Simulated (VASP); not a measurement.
# Li (Im-3m) in VASP: further runs

One crystal, Li, is run at these levels: PBE+D4, PBE; tasks: single point.

Everything below comes from runs of VASP 6.6.1. Logs are shortened: lines on timing, memory, paths and dates and some standing lists are left out, and cuts for length are marked.

## 1. The crystal as given

It takes space group Im-3m (No. 229, cubic). The conventional cell has a = 3.421 Å, b = 3.421 Å, c = 3.421 Å, α = 90.00°, β = 90.00°, γ = 90.00°. Li (site symmetry m-3m) is surrounded by 8 Li at 2.96 Å.

## 2. Single point, PBE+D4

File INCAR:

```
  ALGO = Normal
  EDIFF = 1E-6
  ENCUT = 520
  GGA = PE
  ISIF = 2
  ISMEAR = -1
  IVDW = 13
  LASPH = T
  LCHARG = F
  LREAL = F
  LWAVE = F
  NBANDS = 8
  NELM = 100
  PREC = Accurate
  SIGMA = 0.05
```

File KPOINTS:

```
k-points
0
Gamma
  11 11 11
```

File POSCAR:

```
Li
1.0
   -1.7106783962      1.7106783962      1.7106783962
    1.7106783962     -1.7106783962      1.7106783962
    1.7106783962      1.7106783962     -1.7106783962
Li
1
Direct
    0.0000000000      0.0000000000      0.0000000000
```

Potentials or basis: VASP PAW PBE potentials, release 64 (Li_sv).

Launch:

```sh
$ cat potpaw_PBE.64/Li_sv/POTCAR > POTCAR
$ mpirun -np 1 vasp_std > vasp.out
```

OUTCAR:

```text
EDIFF = 1E-6
   ENCUT = 520
   GGA = PE
   ISIF = 2
   ISMEAR = -1
   IVDW = 13
   LASPH = T
   LREAL = F
   NELM = 100
   PREC = Accurate

 ion  position               nearest neighbor table
   1  0.000  0.000  0.000-

  LATTYP: Found a body centered cubic cell.
 ALAT       =     3.4213567924

  Lattice vectors:

 A1 = (  -1.7106783962,   1.7106783962,   1.7106783962)
 A2 = (   1.7106783962,  -1.7106783962,   1.7106783962)
 A3 = (   1.7106783962,   1.7106783962,  -1.7106783962)

Analysis of symmetry for initial positions (statically):
=====================================================================
 Subroutine PRICEL returns:
 Original cell was already a primitive cell.

 Routine SETGRP: Setting up the symmetry group for a
 body centered cubic supercell.

 Subroutine GETGRP returns: Found 48 space group operations
 (whereof 48 operations were pure point group operations)
 out of a pool of 48 trial point group operations.

The static configuration has the point symmetry O_h .

Analysis of symmetry for dynamics (positions and initial velocities):
=====================================================================
 Subroutine PRICEL returns:
 Original cell was already a primitive cell.

 Routine SETGRP: Setting up the symmetry group for a
 body centered cubic supercell.

 Subroutine GETGRP returns: Found 48 space group operations
 (whereof 48 operations were pure point group operations)
 out of a pool of 48 trial point group operations.

The dynamic configuration has the point symmetry O_h .

 Subroutine INISYM returns: Found 48 space group operations
 (whereof 48 operations are pure point group operations),
 and found     1 'primitive' translations

----------------------------------------------------------------------------------------

                                     Primitive cell

  volume of cell :      20.0247

  direct lattice vectors                    reciprocal lattice vectors
    -1.710678396  1.710678396  1.710678396     0.000000000  0.292281706  0.292281706
     1.710678396 -1.710678396  1.710678396     0.292281706  0.000000000  0.292281706
     1.710678396  1.710678396 -1.710678396     0.292281706  0.292281706  0.000000000

  length of vectors
     2.962981898  2.962981898  2.962981898     0.413348753  0.413348753  0.413348753

  position of ions in fractional coordinates (direct lattice)
     0.000000000  0.000000000  0.000000000

  ion indices of the primitive-cell ions
   primitive index   ion index
                 1           1

----------------------------------------------------------------------------------------

 KPOINTS: k-points

Automatic generation of k-mesh.
 Grid dimensions read from file:
 generate k-points for:   11   11   11

 Generating k-lattice:

  Cartesian coordinates                     Fractional coordinates (reciprocal lattice)
     0.000000000  0.026571064  0.026571064     0.090909091  0.000000000  0.000000000
     0.026571064  0.000000000  0.026571064     0.000000000  0.090909091  0.000000000
     0.026571064  0.026571064  0.000000000     0.000000000  0.000000000  0.090909091

  Length of vectors
     0.037577159  0.037577159  0.037577159

  Shift w.r.t. Gamma in fractional coordinates (k-lattice)
     0.000000000  0.000000000  0.000000000

 Subroutine IBZKPT returns following result:
 ===========================================

 Found     56 irreducible k-points:

 Following reciprocal coordinates:
            Coordinates               Weight
  0.000000  0.000000  0.000000      1.000000
  0.090909  0.000000  0.000000     12.000000
  0.181818  0.000000  0.000000     12.000000
  0.272727  0.000000  0.000000     12.000000
  0.363636  0.000000  0.000000     12.000000
  0.454545  0.000000  0.000000     12.000000
[... 16 lines left out ...]
  0.272727  0.181818  0.090909     48.000000
  0.363636  0.181818  0.090909     24.000000
 [... further k-points ...]
   k-points           NKPTS =     56   k-points in BZ     NKDIM =     56   number of bands    NBANDS=      8
   number of dos      NEDOS =    301   number of ions     NIONS =      1
   total plane-waves  NPLWV =  13824
   dimension x,y,z NGX =    24 NGY =   24 NGZ =   24
   dimension x,y,z NGXF=    48 NGYF=   48 NGZF=   48
   ions per type =               1
   NGX,Y,Z   is equivalent  to a cutoff of  13.47, 13.47, 13.47 a.u.
   NGXF,Y,Z  is equivalent  to a cutoff of  26.93, 26.93, 26.93 a.u.
 SYSTEM =  unknown system
   PREC   = accura    normal or accurate (medium, high low for compatibility)
   ISTART =      0    job   : 0-new  1-cont  2-samecut
   ICHARG =      2    charge: 1-file 2-atom 10-const
   ISPIN  =      1    spin polarized calculation?
   LNONCOLLINEAR =      F non collinear calculations
   LSORBIT =      F    spin-orbit coupling
   LASPH  =      T    aspherical Exc in radial PAW
   ENCUT  =  520.0 eV  38.22 Ry    6.18 a.u.   5.51  5.51  5.51*2*pi/ulx,y,z
   NELM   =    100;   NELMIN=  2; NELMDL= -5     # of ELM steps
   EDIFF  = 0.1E-05   stopping-criterion for ELM
   LREAL  =      F    real-space projection
   EDIFFG = 0.1E-04   stopping-criterion for IOM
   NSW    =      0    number of steps for IOM
   IBRION =     -1    ionic relax: 0-MD 1-quasi-New 2-CG
   NFREE  =      0    steps in history (QN), initial steepest desc. (CG)
   ISIF   =      2    stress and relaxation
   ISYM   =      2    0-nonsym 1-usesym 2-fastsym
   POTIM  = 0.5000    time-step for ionic-motion
   TEBEG  =    0.0;   TEEND  =   0.0 temperature during run
   PSTRESS=    0.0 pullay stress
   NELECT =       3.0000    total number of electrons
   NUPDOWN=      -1.0000    fix difference up-down
   EMIN   =  10.00;   EMAX   =-10.00  energy-range for DOS
   EFERMI =   0.00;   METHOD = LEGACY
   ISMEAR =    -1;   SIGMA  =   0.05  broadening in eV -4-tet -1-fermi 0-gaus
   EFERMI_NEDOS =   21; number of points for ismear=-14 and -15
   IALGO  =     38    algorithm
   IMIX   =      4    mixing-type and parameters
     AMIX     =   0.40;   BMIX     =  1.00
     AMIX_MAG =   1.60;   BMIX_MAG =  1.00
  volume/ion in A,a.u.               =      20.02       135.13
  Fermi-wavevector in a.u.,A,eV,Ry     =   0.869481  1.643081 10.285972  0.755998
  Thomas-Fermi vector in A             =   1.988310
   LORBIT       =      0    0 simple, 1 ext, 2 COOP (PROOUT), +10 PAW based schemes
   GGA     = PE    functional components
   LHFCALC =     F    Hartree Fock is set to
   AEXX    =    0.0000 exact exchange contribution
   IVDW    =    13    specifies the selected vdW correction
   LEPSILON=     F    determine dielectric tensor
   LRPA    =     F    only Hartree local field effects (RPA)
 non-spin polarized calculation
  energy-cutoff  :      520.00
  volume of cell :       20.02
 maximum number of plane-waves:       555
 NGX is ok and might be reduce to    24
   NGX = 11   NGY = 11   NGZ = 11

 number of electron       3.0000003 magnetization

 Free energy of the ion-electron system (eV)
  ---------------------------------------------------
  ext. energy  EPLUGINS =         0.00000000
  ---------------------------------------------------
  free energy    TOTEN  =        -1.90964450 eV

  energy without entropy =       -1.90589854  energy(sigma->0) =       -1.90777152

 E-fermi :   0.6769     XC(G=0):  -7.0739

 val. band max:        0.6643268895   @ k =   0.4545   0.0000   0.0000
 cond. band min:       0.8553672303   @ k =   0.1818   0.1818   0.1818
 fundamental gap:      0.1910403408
 Fermi energy:         0.6769197185

 k-point     1 :       0.0000    0.0000    0.0000
  band No.  band energies     occupation
      1     -45.8487      2.00000
      2      -2.9169      2.00000
      3      15.3923      0.00000
      4      15.3923      0.00000
      5      15.3924      0.00000
      6      20.1887      0.00000
      7      20.1887      0.00000
      8      20.1887      0.00000

 k-point     2 :       0.0909    0.0000    0.0000
  band No.  band energies     occupation
      1     -45.8471      2.00000
      2      -2.7597      2.00000
      3      14.3131      0.00000
      4      14.6657      0.00000
      5      15.1177      0.00000
      6      18.4414      0.00000
      7      18.6285      0.00000
      8      20.1817      0.00000

 k-point     3 :       0.1818    0.0000    0.0000
  band No.  band energies     occupation
      1     -45.8427      2.00000
      2      -2.2879      2.00000
      3      11.6229      0.00000
      4      13.4083      0.00000
      5      14.4107      0.00000
      6      16.9733      0.00000
      7      17.6146      0.00000
      8      20.0547      0.00000

 k-point     4 :       0.2727    0.0000    0.0000
  band No.  band energies     occupation
      1     -45.8370      2.00000
      2      -1.5052      2.00000
      3       8.7255      0.00000
      4      12.3137      0.00000
      5      13.6049      0.00000
      6      15.7132      0.00000
      7      17.5229      0.00000
      8      20.7083      0.00000

 k-point     5 :       0.3636    0.0000    0.0000
  band No.  band energies     occupation
      1     -45.8318      2.00000
      2      -0.4446      2.00000
      3       6.1660      0.00000
      4      11.5487      0.00000
      5      12.9728      0.00000
      6      14.8699      0.00000
      7      17.7063      0.00000
      8      21.8713      0.00000
[... 177 lines left out ...]
 k-point    22 :       0.1818    0.1818    0.0909
  band No.  band energies     occupation
      1     -45.8314      2.00000
      2      -0.2447      2.00000
      3       7.2855      0.00000
      4       8.5304      0.00000
      5      10.6043      0.00000
      6      19.8307      0.00000
      7      20.0094      0.00000
      8      23.0131      0.00000

 k-point    23 :       0.2727    0.1818    0.0909
  band No.  band energies     occupation
      1     -45.8283      2.00000
      2       0.9682      0.00589
      3       5.2325      0.00000
      4       7.7001      0.00000
      5      10.2136      0.00000
      6      20.2661      0.00000
      7      20.8406      0.00000
      8      23.9236      0.00000

 k-point    24 :       0.3636    0.1818    0.0909
  band No.  band energies     occupation
      1     -45.8272      2.00000
      2       1.8963      0.00000
      3       3.9685      0.00000
      4       7.4698      0.00000
      5      10.0844      0.00000
      6      20.3173      0.00000
      7      21.2664      0.00000
      8      24.6641      0.00000

 [... further k-points ...]

------------------------ aborting loop because EDIFF is reached ----------------------------------------

  DFT-D4 for vdW energy calculation

  Edisp (eV):   -0.01969

  FORCE on cell =-STRESS in cart. coord.  units (eV):
  Direction    XX          YY          ZZ          XY          YZ          ZX
  --------------------------------------------------------------------------------------
  -------------------------------------------------------------------------------------
  Total      -0.01006    -0.01006    -0.01006     0.00000     0.00000     0.00000
  in kB      -0.80475    -0.80475    -0.80475     0.00000     0.00000     0.00000
  external pressure =       -0.80 kB  Pullay stress =        0.00 kB

 VOLUME and BASIS-vectors are now :
 -----------------------------------------------------------------------------
  energy-cutoff  :      520.00
  volume of cell :       20.02
      direct lattice vectors                 reciprocal lattice vectors
    -1.710678396  1.710678396  1.710678396     0.000000000  0.292281706  0.292281706
     1.710678396 -1.710678396  1.710678396     0.292281706  0.000000000  0.292281706
     1.710678396  1.710678396 -1.710678396     0.292281706  0.292281706  0.000000000

 POSITION                                       TOTAL-FORCE (eV/Angst)
 -----------------------------------------------------------------------------------
      0.00000      0.00000      0.00000         0.000000     -0.000000      0.000000
 -----------------------------------------------------------------------------------
    total drift:                               -0.000000     -0.000000      0.000000

  FREE ENERGIE OF THE ION-ELECTRON SYSTEM (eV)
  ---------------------------------------------------
  free  energy   TOTEN  =        -1.9293356251 eV

  energy  without entropy=       -1.9255896635  energy(sigma->0) =       -1.92746264
```

It took 12 s on 1 thread of AMD EPYC 7R13, shared host; peak memory 0.1 GiB.

Results:

```yaml
Free_energy: -1.9293 eV
Band_gap_on_the_k_mesh: none (metal or under the smearing width)
Dispersion_energy_per_atom: -0.020 eV
```

Caveat: the cutoff is under 1.25 times the usual one of these potentials, so pressure, stress and relaxed cells hold a basis-set (Pulay) error; pairwise dispersion overbinds metals, which lowers pressure and volume.

## 3. Single point, PBE

This run uses another cell than the first one, of 21.61 Å³/atom, 1.079 times its volume.

File INCAR:

```
ALGO = Normal
EDIFF = 1E-7
ENCUT = 520
GGA = PE
ISIF = 2
ISMEAR = 0
LASPH = True
LCHARG = True
LELF = True
LREAL = False
LVHAR = True
LWAVE = False
NBANDS = 8
NELM = 60
PREC = Accurate
SIGMA = 0.011
```

KPOINTS is that of step 2.

File POSCAR:

```
Li
1.0
   -1.7546500000      1.7546500000      1.7546500000
    1.7546500000     -1.7546500000      1.7546500000
    1.7546500000      1.7546500000     -1.7546500000
Li
1
Direct
    0.0000000000      0.0000000000      0.0000000000
```

Potentials or basis: VASP PAW PBE potentials, release 64 (Li_sv).

Launch:

```sh
$ cat potpaw_PBE.64/Li_sv/POTCAR > POTCAR
$ mpirun -np 1 vasp_std > vasp.out
```

Run time: 15 s. Hardware: 1 thread of AMD EPYC 7R13, shared host; peak memory 0.1 GiB.

The run converged. Its results:

- Free energy: -1.9039 eV
- Band gap on the k mesh: none (metal or under the smearing width)

Levels at points of the mesh, in eV from the Fermi level:
```csv
k point,band 1,band 2,band 3,band 4
"(0.00, 0.00, 0.00)",-46.62,-3.46,13.97,13.97
```

Caveat: the cutoff is under 1.25 times the usual one of these potentials, so pressure, stress and relaxed cells hold a basis-set (Pulay) error.

(Part 1 of 2 ends here.)
